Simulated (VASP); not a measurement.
# ScIr (Pm-3m) in VASP: a series of runs

Runs on ScIr. Level: PBEsol. Tasks: single point, relaxation of cell and atoms.

Everything below comes from runs of VASP 6.6.1. Logs are shortened: lines on timing, memory, paths and dates and some standing lists are left out, and cuts for length are marked.

## (1) Starting point

Symmetry: Pm-3m, No. 221, cubic system. The conventional cell has a = 3.206 Å, b = 3.206 Å, c = 3.206 Å, α = 90.00°, β = 90.00°, γ = 90.00°. Sc (site symmetry m-3m) is surrounded by 8 Ir at 2.78 Å. Ir (site symmetry m-3m) has 8 Sc at 2.78 Å as nearest neighbours.

## (2) Single point, PBEsol

INCAR reads:

```
  ALGO = Normal
  EDIFF = 1E-7
  ENCUT = 520
  GGA = PS
  ISIF = 2
  ISMEAR = 0
  LASPH = T
  LCHARG = T
  LELF = T
  LREAL = F
  LVHAR = T
  LWAVE = F
  NBANDS = 17
  NELM = 100
  PREC = Accurate
  SIGMA = 0.1
```

KPOINTS reads:

```
k-points
0
Gamma
  6 6 6
```

POSCAR reads:

```
ScIr
1.0
    3.2060000000      0.0000000000      0.0000000000
    0.0000000000      3.2060000000      0.0000000000
    0.0000000000      0.0000000000      3.2060000000
Sc Ir
1 1
Direct
    0.5000000000      0.5000000000      0.5000000000
    0.0000000000      0.0000000000      0.0000000000
```

Potentials or basis: VASP PAW PBE potentials, release 64 (Sc_sv, Ir).

Started as:

```bash
$ cat potpaw_PBE.64/Sc_sv/POTCAR potpaw_PBE.64/Ir/POTCAR > POTCAR
$ mpirun -np 1 vasp_std > vasp.out
```

OUTCAR:

```text
EDIFF = 1E-7
   ENCUT = 520
   GGA = PS
   ISIF = 2
   ISMEAR = 0
   LASPH = T
   LREAL = F
   NELM = 100
   PREC = Accurate

 ion  position               nearest neighbor table
   1  0.500  0.500  0.500-   2 2.78   2 2.78   2 2.78   2 2.78   2 2.78   2 2.78   2 2.78   2 2.78

   2  0.000  0.000  0.000-   1 2.78   1 2.78   1 2.78   1 2.78   1 2.78   1 2.78   1 2.78   1 2.78

  LATTYP: Found a simple cubic cell.
 ALAT       =     3.2060000000

  Lattice vectors:

 A1 = (   3.2060000000,   0.0000000000,   0.0000000000)
 A2 = (   0.0000000000,   3.2060000000,   0.0000000000)
 A3 = (   0.0000000000,   0.0000000000,   3.2060000000)

Analysis of symmetry for initial positions (statically):
=====================================================================
 Subroutine PRICEL returns:
 Original cell was already a primitive cell.

 Routine SETGRP: Setting up the symmetry group for a
 simple cubic supercell.

 Subroutine GETGRP returns: Found 48 space group operations
 (whereof 48 operations were pure point group operations)
 out of a pool of 48 trial point group operations.

The static configuration has the point symmetry O_h .

Analysis of symmetry for dynamics (positions and initial velocities):
=====================================================================
 Subroutine PRICEL returns:
 Original cell was already a primitive cell.

 Routine SETGRP: Setting up the symmetry group for a
 simple cubic supercell.

 Subroutine GETGRP returns: Found 48 space group operations
 (whereof 48 operations were pure point group operations)
 out of a pool of 48 trial point group operations.

The dynamic configuration has the point symmetry O_h .

 Subroutine INISYM returns: Found 48 space group operations
 (whereof 48 operations are pure point group operations),
 and found     1 'primitive' translations

----------------------------------------------------------------------------------------

                                     Primitive cell

  volume of cell :      32.9527

  direct lattice vectors                    reciprocal lattice vectors
     3.206000000  0.000000000  0.000000000     0.311915159  0.000000000  0.000000000
     0.000000000  3.206000000  0.000000000     0.000000000  0.311915159  0.000000000
     0.000000000  0.000000000  3.206000000     0.000000000  0.000000000  0.311915159

  length of vectors
     3.206000000  3.206000000  3.206000000     0.311915159  0.311915159  0.311915159

  position of ions in fractional coordinates (direct lattice)
     0.500000000  0.500000000  0.500000000
     0.000000000  0.000000000  0.000000000

  ion indices of the primitive-cell ions
   primitive index   ion index
                 1           1
                 2           2

----------------------------------------------------------------------------------------

 KPOINTS: k-points

Automatic generation of k-mesh.
 Grid dimensions read from file:
 generate k-points for:    6    6    6

 Generating k-lattice:

  Cartesian coordinates                     Fractional coordinates (reciprocal lattice)
     0.051985860  0.000000000  0.000000000     0.166666667  0.000000000  0.000000000
     0.000000000  0.051985860  0.000000000     0.000000000  0.166666667  0.000000000
     0.000000000  0.000000000  0.051985860     0.000000000  0.000000000  0.166666667

  Length of vectors
     0.051985860  0.051985860  0.051985860

  Shift w.r.t. Gamma in fractional coordinates (k-lattice)
     0.000000000  0.000000000  0.000000000

 Subroutine IBZKPT returns following result:
 ===========================================

 Found     20 irreducible k-points:

 Following reciprocal coordinates:
            Coordinates               Weight
  0.000000  0.000000  0.000000      1.000000
  0.166667  0.000000  0.000000      6.000000
  0.333333  0.000000  0.000000      6.000000
  0.500000  0.000000  0.000000      3.000000
  0.166667  0.166667  0.000000     12.000000
  0.333333  0.166667  0.000000     24.000000
[... 12 lines left out ...]
  0.500000  0.500000  0.333333      6.000000
  0.500000  0.500000  0.500000      1.000000
   k-points           NKPTS =     20   k-points in BZ     NKDIM =     20   number of bands    NBANDS=     17
   number of dos      NEDOS =    301   number of ions     NIONS =      2
   total plane-waves  NPLWV =  13824
   dimension x,y,z NGX =    24 NGY =   24 NGZ =   24
   dimension x,y,z NGXF=    48 NGYF=   48 NGZF=   48
   ions per type =               1   1
   NGX,Y,Z   is equivalent  to a cutoff of  12.45, 12.45, 12.45 a.u.
   NGXF,Y,Z  is equivalent  to a cutoff of  24.89, 24.89, 24.89 a.u.
 SYSTEM =  unknown system
   PREC   = accura    normal or accurate (medium, high low for compatibility)
   ISTART =      0    job   : 0-new  1-cont  2-samecut
   ICHARG =      2    charge: 1-file 2-atom 10-const
   ISPIN  =      1    spin polarized calculation?
   LNONCOLLINEAR =      F non collinear calculations
   LSORBIT =      F    spin-orbit coupling
   LASPH  =      T    aspherical Exc in radial PAW
   ENCUT  =  520.0 eV  38.22 Ry    6.18 a.u.   5.96  5.96  5.96*2*pi/ulx,y,z
   NELM   =    100;   NELMIN=  2; NELMDL= -5     # of ELM steps
   EDIFF  = 0.1E-06   stopping-criterion for ELM
   LREAL  =      F    real-space projection
   EDIFFG = 0.1E-05   stopping-criterion for IOM
   NSW    =      0    number of steps for IOM
   IBRION =     -1    ionic relax: 0-MD 1-quasi-New 2-CG
   NFREE  =      0    steps in history (QN), initial steepest desc. (CG)
   ISIF   =      2    stress and relaxation
   ISYM   =      2    0-nonsym 1-usesym 2-fastsym
   POTIM  = 0.5000    time-step for ionic-motion
   TEBEG  =    0.0;   TEEND  =   0.0 temperature during run
   PSTRESS=    0.0 pullay stress
   NELECT =      20.0000    total number of electrons
   NUPDOWN=      -1.0000    fix difference up-down
   EMIN   =  10.00;   EMAX   =-10.00  energy-range for DOS
   EFERMI =   0.00;   METHOD = LEGACY
   ISMEAR =     0;   SIGMA  =   0.10  broadening in eV -4-tet -1-fermi 0-gaus
   EFERMI_NEDOS =   21; number of points for ismear=-14 and -15
   IALGO  =     38    algorithm
   IMIX   =      4    mixing-type and parameters
     AMIX     =   0.40;   BMIX     =  1.00
     AMIX_MAG =   1.60;   BMIX_MAG =  1.00
  volume/ion in A,a.u.               =      16.48       111.19
  Fermi-wavevector in a.u.,A,eV,Ry     =   1.386079  2.619309 26.139716  1.921215
  Thomas-Fermi vector in A             =   2.510429
   LORBIT       =      0    0 simple, 1 ext, 2 COOP (PROOUT), +10 PAW based schemes
   GGA     = PS    functional components
   LHFCALC =     F    Hartree Fock is set to
   AEXX    =    0.0000 exact exchange contribution
   IVDW    =     0    specifies the selected vdW correction
   LEPSILON=     F    determine dielectric tensor
   LRPA    =     F    only Hartree local field effects (RPA)
 non-spin polarized calculation
 Gauss-broadening in eV      SIGMA  =   0.10
  energy-cutoff  :      520.00
  volume of cell :       32.95
 maximum number of plane-waves:       912
 NGX is ok and might be reduce to    24
   NGX = 11   NGY = 11   NGZ = 11

 number of electron      20.0000008 magnetization

 Free energy of the ion-electron system (eV)
  ---------------------------------------------------
  ext. energy  EPLUGINS =         0.00000000
  ---------------------------------------------------
  free energy    TOTEN  =       -18.31354081 eV

  energy without entropy =      -18.30886520  energy(sigma->0) =      -18.31120301

 E-fermi :   7.1261     XC(G=0): -12.4874

 val. band max:        7.0413323536   @ k =   0.5000   0.3333   0.0000
 cond. band min:       7.2195669085   @ k =   0.5000   0.3333   0.3333
 fundamental gap:      0.1782345549
 Fermi energy:         7.1261114036

 k-point     1 :       0.0000    0.0000    0.0000
  band No.  band energies     occupation
      1     -41.7170      2.00000
      2     -20.3454      2.00000
      3     -20.3454      2.00000
      4     -20.3454      2.00000
      5      -0.8340      2.00000
      6       2.1895      2.00000
[... 9 lines left out ...]
     16      15.3792      0.00000
     17      15.3792      0.00000

 k-point     2 :       0.1667    0.0000    0.0000
  band No.  band energies     occupation
      1     -41.7091      2.00000
      2     -20.4259      2.00000
      3     -20.3424      2.00000
      4     -20.3424      2.00000
      5      -0.2938      2.00000
      6       2.4057      2.00000
[... 9 lines left out ...]
     16      13.7072      0.00000
     17      17.0478      0.00000

 k-point     3 :       0.3333    0.0000    0.0000
  band No.  band energies     occupation
      1     -41.6932      2.00000
      2     -20.5834      2.00000
      3     -20.3363      2.00000
      4     -20.3363      2.00000
      5       1.0335      2.00000
      6       2.9332      2.00000
[... 9 lines left out ...]
     16      12.0644      0.00000
     17      20.1393      0.00000

 k-point     4 :       0.5000    0.0000    0.0000
  band No.  band energies     occupation
      1     -41.6853      2.00000
      2     -20.6606      2.00000
      3     -20.3334      2.00000
      4     -20.3334      2.00000
      5       1.9060      2.00000
      6       3.2779      2.00000
[... 9 lines left out ...]
     16      12.0634      0.00000
     17      22.0603      0.00000

 k-point     5 :       0.1667    0.1667    0.0000
  band No.  band energies     occupation
      1     -41.7017      2.00000
      2     -20.4298      2.00000
      3     -20.4084      2.00000
      4     -20.3380      2.00000
      5       0.1971      2.00000
      6       2.6436      2.00000
[... 9 lines left out ...]
     16      14.5739      0.00000
     17      15.6825      0.00000

 k-point     6 :       0.3333    0.1667    0.0000
  band No.  band energies     occupation
      1     -41.6868      2.00000
      2     -20.5701      2.00000
      3     -20.4048      2.00000
      4     -20.3292      2.00000
      5       1.3451      2.00000
      6       3.0685      2.00000
[... 9 lines left out ...]
     16      12.5378      0.00000
     17      17.6191      0.00000

 k-point     7 :       0.5000    0.1667    0.0000
  band No.  band energies     occupation
      1     -41.6794      2.00000
      2     -20.6430      2.00000
      3     -20.3987      2.00000
      4     -20.3248      2.00000
      5       2.0667      2.00000
      6       3.3740      2.00000
[... 9 lines left out ...]
     16      12.0505      0.00000
     17      18.9864      0.00000

 k-point     8 :       0.3333    0.3333    0.0000
  band No.  band energies     occupation
      1     -41.6740      2.00000
      2     -20.5517      2.00000
      3     -20.5308      2.00000
      4     -20.3148      2.00000
      5       1.7899      2.00000
      6       2.8206      2.00000
[... 9 lines left out ...]
     16      12.5333      0.00000
     17      15.8524      0.00000
[... 123 lines left out ...]
      1     -41.6610      2.00000
      2     -20.6024      2.00000
      3     -20.5240      2.00000
      4     -20.3782      2.00000
      5       2.6023      2.00000
      6       2.7821      2.00000
[... 9 lines left out ...]
     16      12.7762      0.00000
     17      15.7190      0.00000

 k-point    16 :       0.5000    0.5000    0.1667
  band No.  band energies     occupation
      1     -41.6548      2.00000
      2     -20.5888      2.00000
      3     -20.5888      2.00000
      4     -20.3715      2.00000
      5       2.4932      2.00000
      6       2.5348      2.00000
[... 9 lines left out ...]
     16      12.8686      0.00000
     17      14.6111      0.00000

 k-point    17 :       0.3333    0.3333    0.3333
  band No.  band energies     occupation
      1     -41.6543      2.00000
      2     -20.5241      2.00000
      3     -20.5241      2.00000
      4     -20.5216      2.00000
      5       3.2438      2.00000
      6       3.7727      2.00000
[... 9 lines left out ...]
     16      14.5330      0.00000
     17      16.0867      0.00000

 k-point    18 :       0.5000    0.3333    0.3333
  band No.  band energies     occupation
      1     -41.6477      2.00000
      2     -20.5911      2.00000
      3     -20.5219      2.00000
      4     -20.5127      2.00000
      5       3.1338      2.00000
      6       3.6367      2.00000
[... 9 lines left out ...]
     16      14.2212      0.00000
     17      14.6043      0.00000

 k-point    19 :       0.5000    0.5000    0.3333
  band No.  band energies     occupation
      1     -41.6410      2.00000
      2     -20.5856      2.00000
      3     -20.5856      2.00000
      4     -20.5140      2.00000
      5       3.1691      2.00000
      6       3.5920      2.00000
[... 9 lines left out ...]
     16      14.9993      0.00000
     17      14.9993      0.00000

 k-point    20 :       0.5000    0.5000    0.5000
  band No.  band energies     occupation
      1     -41.6341      2.00000
      2     -20.5840      2.00000
      3     -20.5840      2.00000
      4     -20.5840      2.00000
      5       3.4945      2.00000
      6       3.4945      2.00000
[... 9 lines left out ...]
     16      17.1265      0.00000
     17      17.1265      0.00000

------------------------ aborting loop because EDIFF is reached ----------------------------------------

  FORCE on cell =-STRESS in cart. coord.  units (eV):
  Direction    XX          YY          ZZ          XY          YZ          ZX
  --------------------------------------------------------------------------------------
  -------------------------------------------------------------------------------------
  Total       -0.4451403     -0.4451403     -0.4451403      0.0000000     -0.0000000      0.0000000
  in kB      -21.6429749    -21.6429749    -21.6429749      0.0000000     -0.0000000      0.0000000
  external PRESSURE =     -21.6429749 kB  Pullay stress =       0.0000000 kB

 VOLUME and BASIS-vectors are now :
 -----------------------------------------------------------------------------
  energy-cutoff  :      520.00
  volume of cell :       32.95
      direct lattice vectors                 reciprocal lattice vectors
     3.206000000  0.000000000  0.000000000     0.311915159  0.000000000  0.000000000
     0.000000000  3.206000000  0.000000000     0.000000000  0.311915159  0.000000000
     0.000000000  0.000000000  3.206000000     0.000000000  0.000000000  0.311915159

 POSITION                                       TOTAL-FORCE (eV/Angst)
 -----------------------------------------------------------------------------------
      1.60300      1.60300      1.60300         0.000000      0.000000      0.000000
      0.00000      0.00000      0.00000         0.000000      0.000000      0.000000
 -----------------------------------------------------------------------------------
    total drift:                                0.000000      0.000000     -0.000000

  FREE ENERGIE OF THE ION-ELECTRON SYSTEM (eV)
  ---------------------------------------------------
  free  energy   TOTEN  =       -18.3135408127 eV

  energy  without entropy=      -18.3088652011  energy(sigma->0) =      -18.31120301
```

It took 9.8 s on 1 thread of AMD EPYC 9R14 (Zen 4), shared host; peak memory 0.11 GiB.

Results:

| Property | Result |
| --- | --- |
| Free energy | -18.3135 eV |
| Pressure | -2.2 GPa |
| Band gap on the k mesh | none (metal or under the smearing width) |

Levels at points of the mesh, in eV from the Fermi level:
```tsv
k point	band 7	band 8	band 9	band 10	band 11	band 12	band 13	band 14
(0.00, 0.00, 0.00)	-4.94	-1.83	-1.83	-1.83	2.33	2.33	4.46	4.46
(0.50, 0.00, 0.00)	-3.00	-2.27	-2.27	-1.25	0.25	0.41	1.76	1.76
(0.50, 0.50, 0.00)	-3.19	-3.19	-0.29	0.33	0.86	0.86	2.89	4.45
(0.50, 0.50, 0.50)	-3.63	-1.03	-1.03	-1.03	-0.21	-0.21	4.46	4.54
```

Caveat: the PAW data sets were made with another functional, which shifts forces and pressure a little.

(Part 1 of 2 ends here.)
